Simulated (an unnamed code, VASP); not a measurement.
# PtS (Cooperite) in two plane-wave programs

Aim: how closely do two programs agree when they are given the same cell, functional and k mesh? The cell is taken from a series of runs on this material, whose earlier steps may have relaxed, scaled, displaced or heated it; both programs get it as it stands.

Method: plane waves, with VASP 6.6.1 beside it; PBEsol, spin-orbit coupling, in the unnamed code.

## Step 1: Starting point

Symmetry: P4_2/mmc, No. 131, tetragonal system. The conventional cell has a = 3.470 Å, b = 3.470 Å, c = 6.100 Å, α = 90.00°, β = 90.00°, γ = 90.00°. Pt has 4 S at 2.31 Å nearest. Nearest to S lie 4 Pt at 2.31 Å. Farther neighbours and most contacts between anions are not listed.

As a file:

```xyz
4
Lattice="3.4700 0.0000 0.0000 0.0000 3.4700 0.0000 0.0000 0.0000 6.1000" Properties=species:S:1:pos:R:3 pbc="T T T"
Pt    0.0000    1.7350    0.0000
Pt    1.7350    0.0000    3.0500
S     0.0000    0.0000    1.5250
S     0.0000    0.0000    4.5750
```

## Step 2: VASP: relaxation of cell and atoms, PBEsol, spin-orbit coupling

The relaxed volume is the usual yardstick between codes: in a stiff, nearly cubic crystal its relative difference is about their pressure difference at one cell divided by the bulk modulus.

Lines of VASP's logs that name or quote its potential files are left out.

The input, INCAR:

```
SYSTEM = PtS
PREC = Accurate
ENCUT = 500
EDIFF = 1E-07
NELM = 200
ISMEAR = 0
SIGMA = 0.02
LREAL = .FALSE.
ALGO = Normal
GGA = PS
LNONCOLLINEAR = .TRUE.
MAGMOM = 0 0 0 0 0 0 0 0 0 0 0 0
NBANDS = 44
GGA_COMPAT = .FALSE.
LASPH = .TRUE.
LSORBIT = .TRUE.
LMAXMIX = 4
LORBIT = 11
LWAVE = .FALSE.
LCHARG = .FALSE.
ISIF = 3
IBRION = 2
NSW = 80
EDIFFG = -0.005
NELMIN = 4
EFERMI = MIDGAP
KPAR = 2
```

The input, POSCAR:

```
PtS
1.0
    3.4700000000      0.0000000000      0.0000000000
    0.0000000000      3.4700000000      0.0000000000
    0.0000000000      0.0000000000      6.1000000000
Pt S
2 2
Direct
    0.0000000000      0.5000000000      0.0000000000
    0.5000000000      0.0000000000      0.5000000000
    0.0000000000      0.0000000000      0.2500000000
    0.0000000000      0.0000000000      0.7500000000
```

The input, KPOINTS:

```
Automatic mesh
0
Gamma
8 8 6
0 0 0
```

PAW data sets: Pt and S (PBE family, release 64).

The run is started by

```
> mpirun -np 2 vasp_ncl
```

Numbers of over 12 decimals in the logs are rounded to 6 here.

The program printed:

```text
[banner, memory and clock lines left out]
running    2 mpi-ranks, on    1 nodes
 distrk:  each k-point on    1 cores,    2 groups
 distr:  one band on    1 cores,    1 groups

 POSCAR found type information on POSCAR PtS
 POSCAR found :  2 types and       4 ions
|                                                                             |
|               ----> ADVICE to this user running VASP <----                  |
|                                                                             |
|     You enforced a specific xc type in the INCAR file but a different       |
|     [... a line on the potential file left out ...]
|     I HOPE YOU KNOW WHAT YOU ARE DOING!                                     |
|                                                                             |

 LDA part: xc-table for (Slater+PW92), standard interpolation
 POSCAR, INCAR and KPOINTS ok, starting setup
 FFT: planning ... GRIDC
 FFT: planning ... GRID_SOFT
 FFT: planning ... GRID
 WAVECAR not read
 entering main loop
       N       E                     dE             d eps       ncg     rms          rms(c)
DAV:   1     0.184865209054E+03    0.18487E+03   -0.14840E+04  5280   0.129E+03
DAV:   2    -0.147449414764E+02   -0.19961E+03   -0.18727E+03  6072   0.274E+02
DAV:   3    -0.261049268478E+02   -0.11360E+02   -0.11112E+02  6372   0.630E+01
DAV:   4    -0.263199910164E+02   -0.21506E+00   -0.21427E+00  6192   0.951E+00
DAV:   5    -0.263245348766E+02   -0.45439E-02   -0.45411E-02  6096   0.137E+00    0.238E+01
DAV:   6    -0.252970116112E+02    0.10275E+01   -0.37015E+00  5616   0.160E+01    0.123E+01
DAV:   7    -0.251847293510E+02    0.11228E+00   -0.31532E-01  5636   0.494E+00    0.625E+00
DAV:   8    -0.251588167134E+02    0.25913E-01   -0.38032E-02  6012   0.133E+00    0.198E+00
DAV:   9    -0.251562645411E+02    0.25522E-02   -0.53332E-03  5884   0.636E-01    0.389E-01
DAV:  10    -0.251561929426E+02    0.71599E-04   -0.17917E-03  5664   0.273E-01    0.183E-01
DAV:  11    -0.251561832593E+02    0.96834E-05   -0.17870E-04  5872   0.105E-01    0.423E-02
DAV:  12    -0.251561741327E+02    0.91266E-05   -0.22811E-05  5752   0.274E-02    0.224E-02
DAV:  13    -0.251561732981E+02    0.83458E-06   -0.30932E-06  6116   0.104E-02    0.991E-03
DAV:  14    -0.251561732988E+02   -0.69031E-09   -0.21423E-06  6084   0.992E-03    0.602E-03
DAV:  15    -0.251561732323E+02    0.66456E-07   -0.47591E-07  5544   0.445E-03
   1 F= -.25156173E+02 E0= -.25156173E+02  d E =-.251562E+02  mag=    -0.0000    -0.0000     0.0000
[...]
2 F= -.25155113E+02 E0= -.25155113E+02  d E =0.106026E-02  mag=    -0.0000     0.0000     0.0000
[...]
3 F= -.25156941E+02 E0= -.25156941E+02  d E =-.767338E-03  mag=    -0.0000    -0.0000    -0.0000
[...]
4 F= -.25157071E+02 E0= -.25157071E+02  d E =-.130579E-03  mag=    -0.0000    -0.0000    -0.0000
 trial-energy change:   -0.000131  1 .order   -0.000132   -0.000182   -0.000083
 step:   1.8128(harm=  1.6143)  dis= 0.00000  next Energy=   -25.157113 (dE=-0.173E-03)
 bond charge predicted
       N       E                     dE             d eps       ncg     rms          rms(c)
DAV:   1    -0.251574388330E+02   -0.36768E-03   -0.19652E-02  5300   0.918E-01    0.112E-01
DAV:   2    -0.251571536694E+02    0.28516E-03   -0.74283E-04  5884   0.220E-01    0.649E-02
DAV:   3    -0.251571025275E+02    0.51142E-04   -0.44331E-05  5900   0.480E-02    0.358E-02
DAV:   4    -0.251570878146E+02    0.14713E-04   -0.26284E-05  5864   0.300E-02    0.201E-02
DAV:   5    -0.251570854615E+02    0.23531E-05   -0.27727E-06  6084   0.119E-02    0.113E-02
DAV:   6    -0.251570847611E+02    0.70047E-06   -0.87802E-07  5676   0.584E-03    0.191E-03
DAV:   7    -0.251570847592E+02    0.18213E-08   -0.63303E-08  3244   0.172E-03
   5 F= -.25157085E+02 E0= -.25157085E+02  d E =-.144189E-03  mag=    -0.0000     0.0000     0.0000
 curvature:  -0.79 expect dE=-0.199E-05 dE for cont linesearch -0.197E-05
 trial: gam= 0.00000 g(F)=  0.216E-59 g(S)=  0.252E-05 ort =-0.234E-04 (trialstep = 0.107E+01)
 search vector abs. value=  0.252E-05
 reached required accuracy - stopping structural energy minimisation
```

From OUTCAR (step 2):

```text
ion  position               nearest neighbor table
   1  0.000  0.500  0.000-   3 2.31   4 2.31   3 2.31   4 2.31
   2  0.500  0.000  0.500-   3 2.31   4 2.31   3 2.31   4 2.31
   3  0.000  0.000  0.250-   1 2.31   2 2.31   1 2.31   2 2.31
   4  0.000  0.000  0.750-   1 2.31   2 2.31   1 2.31   2 2.31

  LATTYP: Found a simple tetragonal cell.
 ALAT       =     3.4700000000
 C/A-ratio  =     1.7579250720

 Subroutine GETGRP returns: Found 16 space group operations
 (whereof  8 operations were pure point group operations)

The static configuration has the point symmetry D_2h.
 The point group associated with its full space group is D_4h.

 Found     60 irreducible k-points:

   k-points           NKPTS =     60   k-points in BZ     NKDIM =     60   number of bands    NBANDS=     44

   dimension x,y,z NGX =    28 NGY =   28 NGZ =   48
   dimension x,y,z NGXF=    56 NGYF=   56 NGZF=   96

   ENCUT  =  500.0 eV  36.75 Ry    6.06 a.u.   6.33  6.33 11.12*2*pi/ulx,y,z

   NELECT =      32.0000    total number of electrons

 k-points in reciprocal lattice and weights: Automatic mesh
   0.00000000  0.00000000  0.00000000       0.003
   0.12500000  0.00000000  0.00000000       0.010
   0.25000000  0.00000000  0.00000000       0.010
   0.37500000  0.00000000  0.00000000       0.010
   0.50000000  0.00000000  0.00000000       0.005
   0.12500000  0.12500000  0.00000000       0.010
   0.25000000  0.12500000  0.00000000       0.021
   0.37500000  0.12500000  0.00000000       0.021
   0.50000000  0.12500000  0.00000000       0.010
[...]
0.50000000  0.37500000  0.50000000       0.010
   0.50000000  0.50000000  0.50000000       0.003

 average (electrostatic) potential at core
       1 -66.8217       2 -66.8217       3 -85.7499       4 -85.7499

 E-fermi :   7.2339

 k-point     1 :       0.0000    0.0000    0.0000
  band No.  band energies     occupation
    ...
     28       5.1829      1.00000
     29       5.2418      1.00000
     30       5.2418      1.00000
     31       5.3470      1.00000
     32       5.3470      1.00000
     33      10.1885      0.00000
     34      10.1885      0.00000
     35      10.4911      0.00000
     36      10.4911      0.00000
     37      10.5920      0.00000
    ...

 k-point     2 :       0.1250    0.0000    0.0000
  band No.  band energies     occupation
    ...
     28       5.2051      1.00000
     29       5.4591      1.00000
     30       5.4591      1.00000
     31       5.5926      1.00000
     32       5.5926      1.00000
     33       9.7091      0.00000
     34       9.7091      0.00000
     35      10.2626      0.00000
     36      10.2626      0.00000
     37      10.8988      0.00000
    ...

 k-point     3 :       0.2500    0.0000    0.0000
  band No.  band energies     occupation
    ...
     28       5.4210      1.00000
     29       5.8907      1.00000
     30       5.8907      1.00000
     31       5.9557      1.00000
     32       5.9557      1.00000
     33       9.2784      0.00000
     34       9.2784      0.00000
     35       9.9505      0.00000
     36       9.9505      0.00000
     37      10.4657      0.00000
    ...

  Total       -0.0086489     -0.0086489      0.0076936      0.0000000      0.0000000      0.0000000
  in kB       -0.1891423     -0.1891423      0.1682503      0.0000000      0.0000000      0.0000000
  external PRESSURE =      -0.0700114 kB  Pullay stress =       0.0000000 kB

  energy-cutoff  :      500.00
  volume of cell :       73.26
      direct lattice vectors                 reciprocal lattice vectors
     3.472942824 -0.000000000  0.000000000     0.287940243 -0.000000000  0.000000000
     0.000000000  3.472942824  0.000000000     0.000000000  0.287940243  0.000000000
     0.000000000  0.000000000  6.074181616     0.000000000  0.000000000  0.164631232

 POSITION                                       TOTAL-FORCE (eV/Angst)
 -----------------------------------------------------------------------------------
      0.00000      1.73647      0.00000         0.000000      0.000000      0.000000
      1.73647     -0.00000      3.03709         0.000000      0.000000      0.000000
      0.00000      0.00000      1.51855         0.000000     -0.000000     -0.000000
      0.00000      0.00000      4.55564        -0.000000      0.000000      0.000000
 -----------------------------------------------------------------------------------
    total drift:                                0.000000      0.000000      0.000000

  FREE ENERGIE OF THE ION-ELECTRON SYSTEM (eV)
  ---------------------------------------------------
  free  energy   TOTEN  =       -25.1570847592 eV

  energy  without entropy=      -25.1570847592  energy(sigma->0) =      -25.15708476

 reached required accuracy - stopping structural energy minimisation

 Spin-Orbit-Coupling matrix elements
 Ion:    1  E_soc:     -0.6732041
 Ion:    2  E_soc:     -0.6732050
 Ion:    3  E_soc:     -0.0007924
 Ion:    4  E_soc:     -0.0007924

 total charge
# of ion       s       p       d       tot
------------------------------------------
    1        0.713   0.625   8.136   9.474
    2        0.713   0.625   8.136   9.474
    3        1.309   2.335   0.000   3.643
    4        1.309   2.335   0.000   3.643
--------------------------------------------------
tot          4.044   5.918  16.272  26.234

 magnetization (x)
# of ion       s       p       d       tot
------------------------------------------
    1        0.000   0.000   0.000   0.000
    2        0.000   0.000   0.000   0.000
    3        0.000   0.000   0.000   0.000
    4        0.000   0.000   0.000   0.000
--------------------------------------------------
tot          0.000   0.000   0.000   0.000

 magnetization (y)
# of ion       s       p       d       tot
------------------------------------------
    1        0.000   0.000   0.000   0.000
    2        0.000   0.000   0.000   0.000
    3        0.000   0.000   0.000   0.000
    4        0.000   0.000   0.000   0.000
--------------------------------------------------
tot          0.000   0.000   0.000   0.000

 magnetization (z)
# of ion       s       p       d       tot
------------------------------------------
    1        0.000   0.000   0.000   0.000
    2        0.000   0.000   0.000   0.000
    3        0.000   0.000   0.000   0.000
    4        0.000   0.000   0.000   0.000
--------------------------------------------------
tot          0.000   0.000   0.000   0.000

[... 3 further parts left out ...]
```

CONTCAR:

```
PtS
   1.00000000000000
     3.4729428240569606   -0.0000000000000000    0.0000000000000000
     0.0000000000000000    3.4729428240569606    0.0000000000000000
     0.0000000000000000    0.0000000000000000    6.0741816162375040
  Pt              S
     2     2
Direct
     0.0000000000000000    0.5000000000000000    0.0000000000000000
     0.5000000000000000    0.0000000000000000    0.5000000000000000
     0.0000000000000000    0.0000000000000000    0.2500000000000000
     0.0000000000000000    0.0000000000000000    0.7500000000000000
```

The gap is read on the k-mesh alone, so it is an upper bound where the band edges lie off the mesh. The PAW data sets were made with PBE, which is usual practice but a small mismatch for other functionals. The run keeps the 16 symmetry operations of its start, so it cannot find a distortion of lower symmetry.

(Continued in part 2 of 2.)

[Lines on the potential files, build, host, timing and source positions are cut from VASP's logs without a mark.]

[Logs are printed without paths, hosts, clocks, repeated set-up lines and the standing remarks that a program may print on its own settings, such as how far it seeks lower states.]

[Hosts, paths, dates, database ids (printed as entryN), source tags and the programs' standing remarks are cut or masked in the printed files.]

[VASP runs that did not converge can be left out without a line of their own.]
